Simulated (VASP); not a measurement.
# LaSc3B4O12 (R32) in VASP: electric field gradients with r2SCAN

Aim: the electric field gradients of LaSc3B4O12 with r2SCAN.

All numbers are computed with VASP 6.6.1; they aren't measurements. Logs are shortened: lines on timing, memory, paths and dates and some standing lists are left out, and cuts for length are marked.

### 1 The cell of the first run

Symmetry: R32, No. 155, trigonal system. Conventional cell: a = 9.624 Å, b = 9.624 Å, c = 8.518 Å, α = 90.00°, β = 90.00°, γ = 120.00°. La (site symmetry 32) has 6 O at 2.39 Å and 6 B at 3.12 Å within 3.2 Å. Sc (site symmetry 2) has 6 O at 2.08 to 2.25 Å within 2.7 Å. B (site symmetry 2) has 3 O at 1.38 to 1.39 Å within 1.8 Å. B (site symmetry 32) has 3 O at 1.39 Å within 1.9 Å. O (site symmetry 1) has 1 B at 1.38 Å within 1.8 Å. O (site symmetry 2) has 1 B at 1.39 Å within 1.9 Å. O (site symmetry 2) has 1 B at 1.39 Å within 1.9 Å.

### 2 Electric field gradients, r2SCAN

Input file POSCAR:

```
LaSc3B4O12
1.0
    4.8118317741      2.7781123701      2.8394428795
   -4.8118317741      2.7781123701      2.8394428795
    0.0000000000     -5.5562247402      2.8394428795
La Sc B O
1 3 4 12
Direct
    0.0000000000      0.0000000000      0.0000000000
    0.4937450000      0.0000000000      0.5062550000
    0.0000000000      0.5062550000      0.4937450000
    0.5062550000      0.4937450000      0.0000000000
    0.9884560000      0.0115440000      0.5000000000
    0.0115440000      0.5000000000      0.9884560000
    0.5000000000      0.5000000000      0.5000000000
    0.5000000000      0.9884560000      0.0115440000
    0.3764380000      0.0032060000      0.1729230000
    0.9967940000      0.6235620000      0.8270770000
    0.3552670000      0.5000000000      0.6447330000
    0.0032060000      0.1729230000      0.3764380000
    0.8270770000      0.9967940000      0.6235620000
    0.5000000000      0.1327740000      0.8672260000
    0.8672260000      0.5000000000      0.1327740000
    0.5000000000      0.6447330000      0.3552670000
    0.6235620000      0.8270770000      0.9967940000
    0.1729230000      0.3764380000      0.0032060000
    0.1327740000      0.8672260000      0.5000000000
    0.6447330000      0.3552670000      0.5000000000
```

Input file INCAR.step1:

```
PREC = Accurate ; ENCUT = 520
ISMEAR = -1 ; SIGMA = 0.02
LREAL = Auto ; LASPH = True
NELM = 100 ; NBANDS = 80
GGA = PE ; ALGO = Normal
EDIFF = 1E-4 ; LWAVE = True
LCHARG = False
```

Input file INCAR.step2:

```
PREC = Accurate ; ENCUT = 520
EDIFF = 1E-8 ; ISMEAR = -1
SIGMA = 0.02 ; LREAL = Auto
LASPH = True ; NELM = 100
ALGO = Normal ; ISIF = 2
LWAVE = False ; LCHARG = False
METAGGA = R2SCAN ; LMIXTAU = True
LEFG = True ; NBANDS = 80
ISTART = 1
```

Input file KPOINTS:

```
Automatic mesh
0
Gamma
  4 4 4
```

Potentials or basis: VASP PAW PBE potentials, release 64 (La, Sc_sv, B, O).

On the command line:

```sh
$ cat potpaw_PBE.64/La/POTCAR potpaw_PBE.64/Sc_sv/POTCAR potpaw_PBE.64/B/POTCAR potpaw_PBE.64/O/POTCAR > POTCAR
$ cp INCAR.step1 INCAR
$ mpirun -np 1 vasp_std > vasp.out
$ cp INCAR.step2 INCAR
$ mpirun -np 1 vasp_std > vasp.out
```

OUTCAR:

```text
PREC = Accurate
   ENCUT = 520
   EDIFF = 1E-8
   ISMEAR = -1
   LREAL = Auto
   LASPH = True
   NELM = 100
   ISIF = 2
   METAGGA = R2SCAN
   ISTART = 1

 ion  position               nearest neighbor table
   1  0.000  0.000  0.000-   9 2.39  10 2.39  17 2.39  18 2.39  12 2.39  13 2.39
   2  0.494  0.000  0.506-  13 2.08   9 2.08  19 2.24  14 2.24  16 2.25  20 2.25
   3  0.000  0.506  0.494-  12 2.08  10 2.08  19 2.24  15 2.24  11 2.25  20 2.25
   4  0.506  0.494  0.000-  17 2.08  18 2.08  14 2.24  15 2.24  11 2.25  16 2.25
   5  0.988  0.012  0.500-  12 1.38  13 1.38  19 1.39
   6  0.012  0.500  0.988-  18 1.38  10 1.38  15 1.39
   7  0.500  0.500  0.500-  20 1.39  16 1.39  11 1.39
   8  0.500  0.988  0.012-  17 1.38   9 1.38  14 1.39
   9  0.376  0.003  0.173-   8 1.38   2 2.08   1 2.39
  10  0.997  0.624  0.827-   6 1.38   3 2.08   1 2.39
[... 8 lines left out ...]
  19  0.133  0.867  0.500-   5 1.39   3 2.24   2 2.24
  20  0.645  0.355  0.500-   7 1.39   3 2.25   2 2.25

  LATTYP: Found a trigonal (rhomboedric) cell.
 ALAT       =     6.2397170793
 COS(alpha) =    -0.1893812016

  Lattice vectors:

 A1 = (   4.8118317741,   2.7781123701,   2.8394428795)
 A2 = (  -4.8118317741,   2.7781123701,   2.8394428795)
 A3 = (   0.0000000000,  -5.5562247402,   2.8394428795)

Analysis of symmetry for initial positions (statically):
=====================================================================
 Subroutine PRICEL returns:
 Original cell was already a primitive cell.

 Routine SETGRP: Setting up the symmetry group for a
 trigonal (rhombohedral) supercell.

 Subroutine GETGRP returns: Found  6 space group operations
 (whereof  6 operations were pure point group operations)
 out of a pool of 12 trial point group operations.

The static configuration has the point symmetry D_3 .

Analysis of symmetry for dynamics (positions and initial velocities):
=====================================================================
 Subroutine PRICEL returns:
 Original cell was already a primitive cell.

 Routine SETGRP: Setting up the symmetry group for a
 trigonal (rhombohedral) supercell.

 Subroutine GETGRP returns: Found  6 space group operations
 (whereof  6 operations were pure point group operations)
 out of a pool of 12 trial point group operations.

The dynamic configuration has the point symmetry D_3 .

 Subroutine INISYM returns: Found  6 space group operations
 (whereof  6 operations are pure point group operations),
 and found     1 'primitive' translations

----------------------------------------------------------------------------------------

                                     Primitive cell

  volume of cell :     227.7428

  direct lattice vectors                    reciprocal lattice vectors
     4.811831774  2.778112370  2.839442879     0.103910532  0.059992774  0.117393921
    -4.811831774  2.778112370  2.839442879    -0.103910532  0.059992774  0.117393921
     0.000000000 -5.556224740  2.839442879     0.000000000 -0.119985547  0.117393921

  length of vectors
     6.239717079  6.239717079  6.239717079     0.167862635  0.167862635  0.167862635

  position of ions in fractional coordinates (direct lattice)
     0.000000000  0.000000000  0.000000000
     0.493745000  0.000000000  0.506255000
     0.000000000  0.506255000  0.493745000
     0.506255000  0.493745000  0.000000000
     0.988456000  0.011544000  0.500000000
     0.011544000  0.500000000  0.988456000
[... 12 lines left out ...]
     0.132774000  0.867226000  0.500000000
     0.644733000  0.355267000  0.500000000

  ion indices of the primitive-cell ions
   primitive index   ion index
                 1           1
                 2           2
                 3           3
                 4           4
                 5           5
                 6           6
[... 12 lines left out ...]
                19          19
                20          20

----------------------------------------------------------------------------------------

 KPOINTS: Automatic mesh

Automatic generation of k-mesh.
 Grid dimensions read from file:
 generate k-points for:    4    4    4

 Generating k-lattice:

  Cartesian coordinates                     Fractional coordinates (reciprocal lattice)
[... 34 lines left out ...]
   dimension x,y,z NGXF=    96 NGYF=   96 NGZF=   96
   ions per type =               1   3   4  12
   NGX,Y,Z   is equivalent  to a cutoff of  12.79, 12.79, 12.79 a.u.
   NGXF,Y,Z  is equivalent  to a cutoff of  25.58, 25.58, 25.58 a.u.
 SYSTEM =  unknown system
   PREC   = accura    normal or accurate (medium, high low for compatibility)
   ISTART =      1    job   : 0-new  1-cont  2-samecut
   ICHARG =      0    charge: 1-file 2-atom 10-const
   ISPIN  =      1    spin polarized calculation?
   LNONCOLLINEAR =      F non collinear calculations
   LSORBIT =      F    spin-orbit coupling
   LASPH  =      T    aspherical Exc in radial PAW
   ENCUT  =  520.0 eV  38.22 Ry    6.18 a.u.  11.60 11.60 11.60*2*pi/ulx,y,z
   NELM   =    100;   NELMIN=  2; NELMDL=  0     # of ELM steps
   EDIFF  = 0.1E-07   stopping-criterion for ELM
   LREAL  =      T    real-space projection
   EDIFFG = 0.1E-06   stopping-criterion for IOM
   NSW    =      0    number of steps for IOM
   IBRION =     -1    ionic relax: 0-MD 1-quasi-New 2-CG
   NFREE  =      0    steps in history (QN), initial steepest desc. (CG)
   ISIF   =      2    stress and relaxation
   ISYM   =      2    0-nonsym 1-usesym 2-fastsym
   POTIM  = 0.5000    time-step for ionic-motion
   TEBEG  =    0.0;   TEEND  =   0.0 temperature during run
   PSTRESS=    0.0 pullay stress
   NELECT =     128.0000    total number of electrons
   NUPDOWN=      -1.0000    fix difference up-down
   EMIN   =  10.00;   EMAX   =-10.00  energy-range for DOS
   EFERMI =   0.00;   METHOD = LEGACY
   ISMEAR =    -1;   SIGMA  =   0.02  broadening in eV -4-tet -1-fermi 0-gaus
   EFERMI_NEDOS =   21; number of points for ismear=-14 and -15
   IALGO  =     38    algorithm
   IMIX   =      4    mixing-type and parameters
     AMIX     =   0.40;   BMIX     =  1.00
     AMIX_MAG =   1.60;   BMIX_MAG =  1.00
  volume/ion in A,a.u.               =      11.39        76.84
  Fermi-wavevector in a.u.,A,eV,Ry     =   1.351025  2.553066 24.834274  1.825268
  Thomas-Fermi vector in A             =   2.478481
   LORBIT       =      0    0 simple, 1 ext, 2 COOP (PROOUT), +10 PAW based schemes
   METAGGA = R2SCAN    functional components
   LHFCALC =     F    Hartree Fock is set to
   AEXX    =    0.0000 exact exchange contribution
   IVDW    =     0    specifies the selected vdW correction
   LEPSILON=     F    determine dielectric tensor
   LRPA    =     F    only Hartree local field effects (RPA)
 non-spin polarized calculation
  energy-cutoff  :      520.00
  volume of cell :      227.74
 maximum number of plane-waves:      6151
 NGX is ok and might be reduce to    48
   NGX = 23   NGY = 23   NGZ = 23

 number of electron     127.9999991 magnetization

 Free energy of the ion-electron system (eV)
  ---------------------------------------------------
  ext. energy  EPLUGINS =         0.00000000
  ---------------------------------------------------
  free energy    TOTEN  =      -228.79894568 eV

  energy without entropy =     -228.79894568  energy(sigma->0) =     -228.79894568

 E-fermi :   2.7543     XC(G=0): -10.9756

 val. band max:        2.3437606035   @ k =   0.0000   0.0000   0.0000
 cond. band min:       6.7928744023   @ k =   0.2500   0.0000   0.0000
 fundamental gap:      4.4491137988
 Fermi energy:         2.7543184695

 k-point     1 :       0.0000    0.0000    0.0000
  band No.  band energies     occupation
      1     -47.8120      2.00000
      2     -47.8087      2.00000
      3     -47.8087      2.00000
      4     -28.4368      2.00000
      5     -25.5320      2.00000
      6     -25.5320      2.00000
[... 1016 lines left out ...]
     75       8.0736      0.00000
     76       8.0736      0.00000
 [bands above 76 left out]

------------------------ aborting loop because EDIFF is reached ----------------------------------------

  FORCE on cell =-STRESS in cart. coord.  units (eV):
  Direction    XX          YY          ZZ          XY          YZ          ZX
  --------------------------------------------------------------------------------------
  -------------------------------------------------------------------------------------
  Total       -5.7139203     -5.7139203     -3.3845452     -0.0000000      0.0000000     -0.0000000
  in kB      -40.1976002    -40.1976002    -23.8103769     -0.0000000      0.0000000     -0.0000000
  external PRESSURE =     -34.7351924 kB  Pullay stress =       0.0000000 kB

 VOLUME and BASIS-vectors are now :
 -----------------------------------------------------------------------------
  energy-cutoff  :      520.00
  volume of cell :      227.74
      direct lattice vectors                 reciprocal lattice vectors
     4.811831774  2.778112370  2.839442879     0.103910532  0.059992774  0.117393921
    -4.811831774  2.778112370  2.839442879    -0.103910532  0.059992774  0.117393921
     0.000000000 -5.556224740  2.839442879     0.000000000 -0.119985547  0.117393921

 POSITION                                       TOTAL-FORCE (eV/Angst)
 -----------------------------------------------------------------------------------
      0.00000      0.00000      0.00000        -0.000000      0.000000      0.000000
      2.37582     -1.44119      2.83944         0.015498      0.026844      0.000000
     -2.43601     -1.33692      2.83944         0.015498     -0.026844      0.000000
      0.06020      2.77811      2.83944        -0.030997      0.000000      0.000000
      4.70074      0.00000      4.25916        -0.027948      0.000000      0.000000
     -2.35037     -4.07096      4.25916         0.013974      0.024203      0.000000
[... 12 lines left out ...]
     -3.53406      0.00000      4.25916        -0.166260     -0.000000      0.000000
      1.39286      0.00000      4.25916        -0.214899      0.000000      0.000000
 -----------------------------------------------------------------------------------
    total drift:                               -0.000000     -0.000000      0.000000

  FREE ENERGIE OF THE ION-ELECTRON SYSTEM (eV)
  ---------------------------------------------------
  free  energy   TOTEN  =      -228.7989456805 eV

  energy  without entropy=     -228.7989456805  energy(sigma->0) =     -228.79894568

 Electric field gradients (V/A^2)
---------------------------------------------------------------------
 ion       V_xx      V_yy      V_zz      V_xy      V_xz      V_yz
---------------------------------------------------------------------
   1     133.629   133.629  -267.258     0.000    -0.000     0.000
   2      21.993    16.665   -38.658    -4.615   -23.840    13.764
   3      21.993    16.665   -38.658     4.615    23.840    13.764
   4      14.000    24.658   -38.658    -0.000     0.000   -27.529
   5     -17.929   -15.678    33.607     0.000     0.000    -7.128
   6     -16.241   -17.366    33.607    -0.975    -6.173     3.564
[... 12 lines left out ...]
  19      50.992   -53.184     2.193     0.000     0.000     7.426
  20      46.851   -41.570    -5.281     0.000     0.000    28.838
---------------------------------------------------------------------

 Electric field gradients after diagonalization (V/A^2)
 (convention: |V_zz| > |V_xx| > |V_yy|)
----------------------------------------------------------------------
 ion       V_xx      V_yy      V_zz     asymmetry (V_yy - V_xx)/ V_zz
----------------------------------------------------------------------
   1     133.629   133.629  -267.258       0.000
   2      34.953    14.000   -48.953       0.428
   3      34.953    14.000   -48.953       0.428
   4      34.953    14.000   -48.953       0.428
   5     -17.929   -16.688    34.617       0.036
   6     -17.929   -16.688    34.617       0.036
[... 12 lines left out ...]
  19      50.992     3.171   -54.163       0.883
  20      46.851    10.646   -57.496       0.630
----------------------------------------------------------------------

           NMR quadrupolar parameters

 Cq : quadrupolar parameter    Cq=e*Q*V_zz/h
 eta: asymmetry parameters     (V_yy - V_xx)/ V_zz
 Q  : nuclear electric quadrupole moment in mb (millibarn)
----------------------------------------------------------------------
 ion       Cq(MHz)       eta       Q (mb)
----------------------------------------------------------------------
   1      -0.646       0.000       1.000
   2      -0.118       0.428       1.000
   3      -0.118       0.428       1.000
   4      -0.118       0.428       1.000
   5       0.084       0.036       1.000
   6       0.084       0.036       1.000
[... 12 lines left out ...]
  19      -0.131       0.883       1.000
  20      -0.139       0.630       1.000
----------------------------------------------------------------------
```

It took 32 min on 1 thread of Intel Xeon Platinum 8259CL at 2.50GHz (Skylake/Cascade Lake), shared host; peak memory 0.44 GiB.

What came out:

- Free energy: -228.7989 eV
- Pressure: -3.5 GPa
- Largest force: 0.280 eV/Å
- Band gap on the k mesh: 4.45 eV (least direct gap 4.46 eV)
- Largest electric field gradient by atom: La -267.3; Sc -49.0; B +34.6, +34.7 (each value once); O -61.1, -57.5, -54.2 (each value once) V/Å²

Forces in eV/Å, atoms in the order of the input:
```
La   0.000  0.000  0.000
Sc   0.015  0.027  0.000
Sc   0.015 -0.027  0.000
Sc  -0.031  0.000  0.000
B   -0.028  0.000  0.000
B    0.014  0.024  0.000
B    0.000  0.000  0.000
B    0.014 -0.024  0.000
O    0.139  0.243 -0.010
O    0.139 -0.243  0.010
O    0.107  0.186  0.000
O    0.141 -0.242 -0.010
O    0.141  0.242  0.010
O    0.083 -0.144  0.000
O    0.083  0.144  0.000
O    0.107 -0.186  0.000
O   -0.280  0.001  0.010
O   -0.280 -0.001 -0.010
O   -0.166  0.000  0.000
O   -0.215  0.000  0.000
```

Electric field gradients, principal values (V/Å²):
| atom | least | middle | greatest (by size) |
| --- | --- | --- | --- |
| 1 La | 133.629 | 133.629 | -267.258 |
| 2 Sc | 14.000 | 34.953 | -48.953 |
| 3 Sc | 14.000 | 34.953 | -48.953 |
| 4 Sc | 14.000 | 34.953 | -48.953 |
| 5 B | -16.688 | -17.929 | 34.617 |
| 6 B | -16.688 | -17.929 | 34.617 |
| 7 B | -17.335 | -17.335 | 34.669 |
| 8 B | -16.688 | -17.929 | 34.617 |
| 9 O | 5.467 | 55.614 | -61.081 |
| 10 O | 5.467 | 55.614 | -61.081 |
| 11 O | 10.646 | 46.851 | -57.496 |
| 12 O | 5.467 | 55.614 | -61.081 |
| 13 O | 5.467 | 55.614 | -61.081 |
| 14 O | 3.171 | 50.992 | -54.163 |
| 15 O | 3.171 | 50.992 | -54.163 |
| 16 O | 10.646 | 46.851 | -57.496 |
| 17 O | 5.467 | 55.614 | -61.081 |
| 18 O | 5.467 | 55.614 | -61.081 |
| 19 O | 3.171 | 50.992 | -54.163 |
| 20 O | 10.646 | 46.851 | -57.496 |

Caveat: the cell stands under tension; without QUAD_EFG the Cq values of the log hold for a quadrupole moment of 1 mb, not for the nuclei; the PAW data sets were made with another functional, which shifts forces and pressure a little; spin-orbit coupling is left out, which moves the levels of the heavy elements. A k mesh can miss the band edges.
